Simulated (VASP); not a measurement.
A run of VASP 6.6.1:

File INCAR:

```
PREC = Accurate
ENCUT = 520
EDIFF = 1E-6
ISMEAR = 0
SIGMA = 0.05
LREAL = False
LASPH = True
NELM = 80
ALGO = Normal
ISIF = 2
LWAVE = False
LCHARG = True
LDIPOL = True
IDIPOL = 3
DIPOL = 0.5 0.5 0.500
GGA = PE
LELF = True
LVHAR = True
LVACPOTAV = True
```

File KPOINTS:

```
regular mesh
0
Gamma
  11 11 1
```

The input POSCAR:

```
W5N4
1.0
    2.8899985204      0.0000000000      0.0000000000
   -1.4449992602      2.5028121356      0.0000000000
    0.0000000000      0.0000000000     26.3200000000
W N
5 4
Direct
    0.3333333333      0.6666666666      0.2849544073
    0.3333333333      0.6666666666      0.3924772036
    0.3333333333      0.6666666666      0.5000000000
    0.3333333333      0.6666666666      0.6075227964
    0.3333333333      0.6666666666      0.7150455927
    0.0000000000      0.0000000000      0.3387158055
    0.0000000000      0.0000000000      0.4462386018
    0.0000000000      0.0000000000      0.5537613982
    0.0000000000      0.0000000000      0.6612841945
```

Potentials or basis: VASP PAW PBE potentials, release 64 (W_sv, N).

Command:

```console
$ cat potpaw_PBE.64/W_sv/POTCAR potpaw_PBE.64/N/POTCAR > POTCAR
$ mpirun -np 1 vasp_std > vasp.out
```

Hardware: 1 thread of AMD EPYC 7R43 64-Core Processor (Zen 3) (shared host).

Question: Estimate the wall time of this run.

Answer: Run time: 9.5 min on 1 thread of AMD EPYC 7R43 64-Core Processor (Zen 3), on a shared host, peak memory 0.35 GiB. Counts: scf iterations 28, k points 16.
